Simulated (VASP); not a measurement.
# Ba2Zn: relaxation of the atoms with PBE+D3

Ba2Zn, a slab with vacuum:

```xyz
6
Lattice="4.1509 0.0000 0.0000 0.0000 4.1509 0.0000 0.0000 0.0000 26.4540" Properties=species:S:1:pos:R:3 pbc="T T T"
Ba    0.0000    0.0000    7.5000
Ba    0.0000    0.0000   11.3379
Ba    2.0754    2.0754   15.1161
Ba    2.0754    2.0754   18.9540
Zn    2.0754    2.0754    9.4189
Zn    0.0000    0.0000   17.0351
```

The cell isn't the ideal one: the (0 0 1) slab of Ba2Zn, cut from the database cell, not relaxed.

```yaml
Program: VASP 6.6.1
Task: relaxation of the atoms
Functional: PBE
Dispersion: D3
Potentials_or_basis: VASP PAW PBE potentials, release 64 (Ba_sv, Zn)
Cutoff: 520 eV
k_mesh: 7 × 7 × 1
Occupations: gaussian, width 0.05 eV
Spin: no spin polarisation
Dipole_correction: yes
Atoms_held_fixed_from_0: "[0, 4, 1]"
Further_INCAR_settings: ALGO = Normal; EDIFF = 1e-06; IBRION = 2; EDIFFG = -0.01; NSW = 40
```

```yaml
Energy_gained_by_relaxing: 0.8 meV/atom
Ionic_steps: 14
Band_gap_on_the_k_mesh: none (metal or under the smearing width)
Dispersion_energy_per_atom: -0.126 eV
```

The path:
```tsv
step	energy change (eV)	largest force (eV/Å)	pressure (GPa)
1	0.0000	0.0821	-0.23
2	-0.0004	0.0800	-0.23
3	-0.0014	0.0734	-0.23
4	-0.0017	0.0618	-0.24
5	-0.0018	0.0667	-0.24
6	-0.0019	0.0653	-0.24
7	-0.0021	0.0629	-0.23
8	-0.0026	0.0594	-0.23
9	-0.0034	0.0506	-0.22
10	-0.0044	0.0444	-0.20
11	-0.0041	0.0428	-0.16
12	-0.0047	0.0441	-0.18
13	-0.0043	0.0456	-0.20
14	-0.0047	0.0443	-0.19
```

Final structure:
```
Ba Zn
1.0
     4.15090    0.00000    0.00000
     0.00000    4.15090    0.00000
     0.00000    0.00000   26.45402
Ba Zn
4 2
Direct
  0.00000 0.00000 0.28351
  0.00000 0.00000 0.42859
  0.50000 0.50000 0.56628
  0.50000 0.50000 0.71124
  0.50000 0.50000 0.35605
  0.00000 0.00000 0.63971
```

Levels at points of the mesh, in eV from the Fermi level:
```tsv
k point	band 29	band 30	band 31	band 32	band 33	band 34
(0.00, 0.00, 0.00)	-1.95	-1.55	-0.20	0.19	0.36	0.49
```

Run time: 22 min on 1 thread of Intel(R) Xeon(R) Platinum 8559C (Emerald Rapids), with other jobs on the host, peak memory 0.6 GiB.

The run has no spin-orbit coupling, so splittings on Ba are missing.
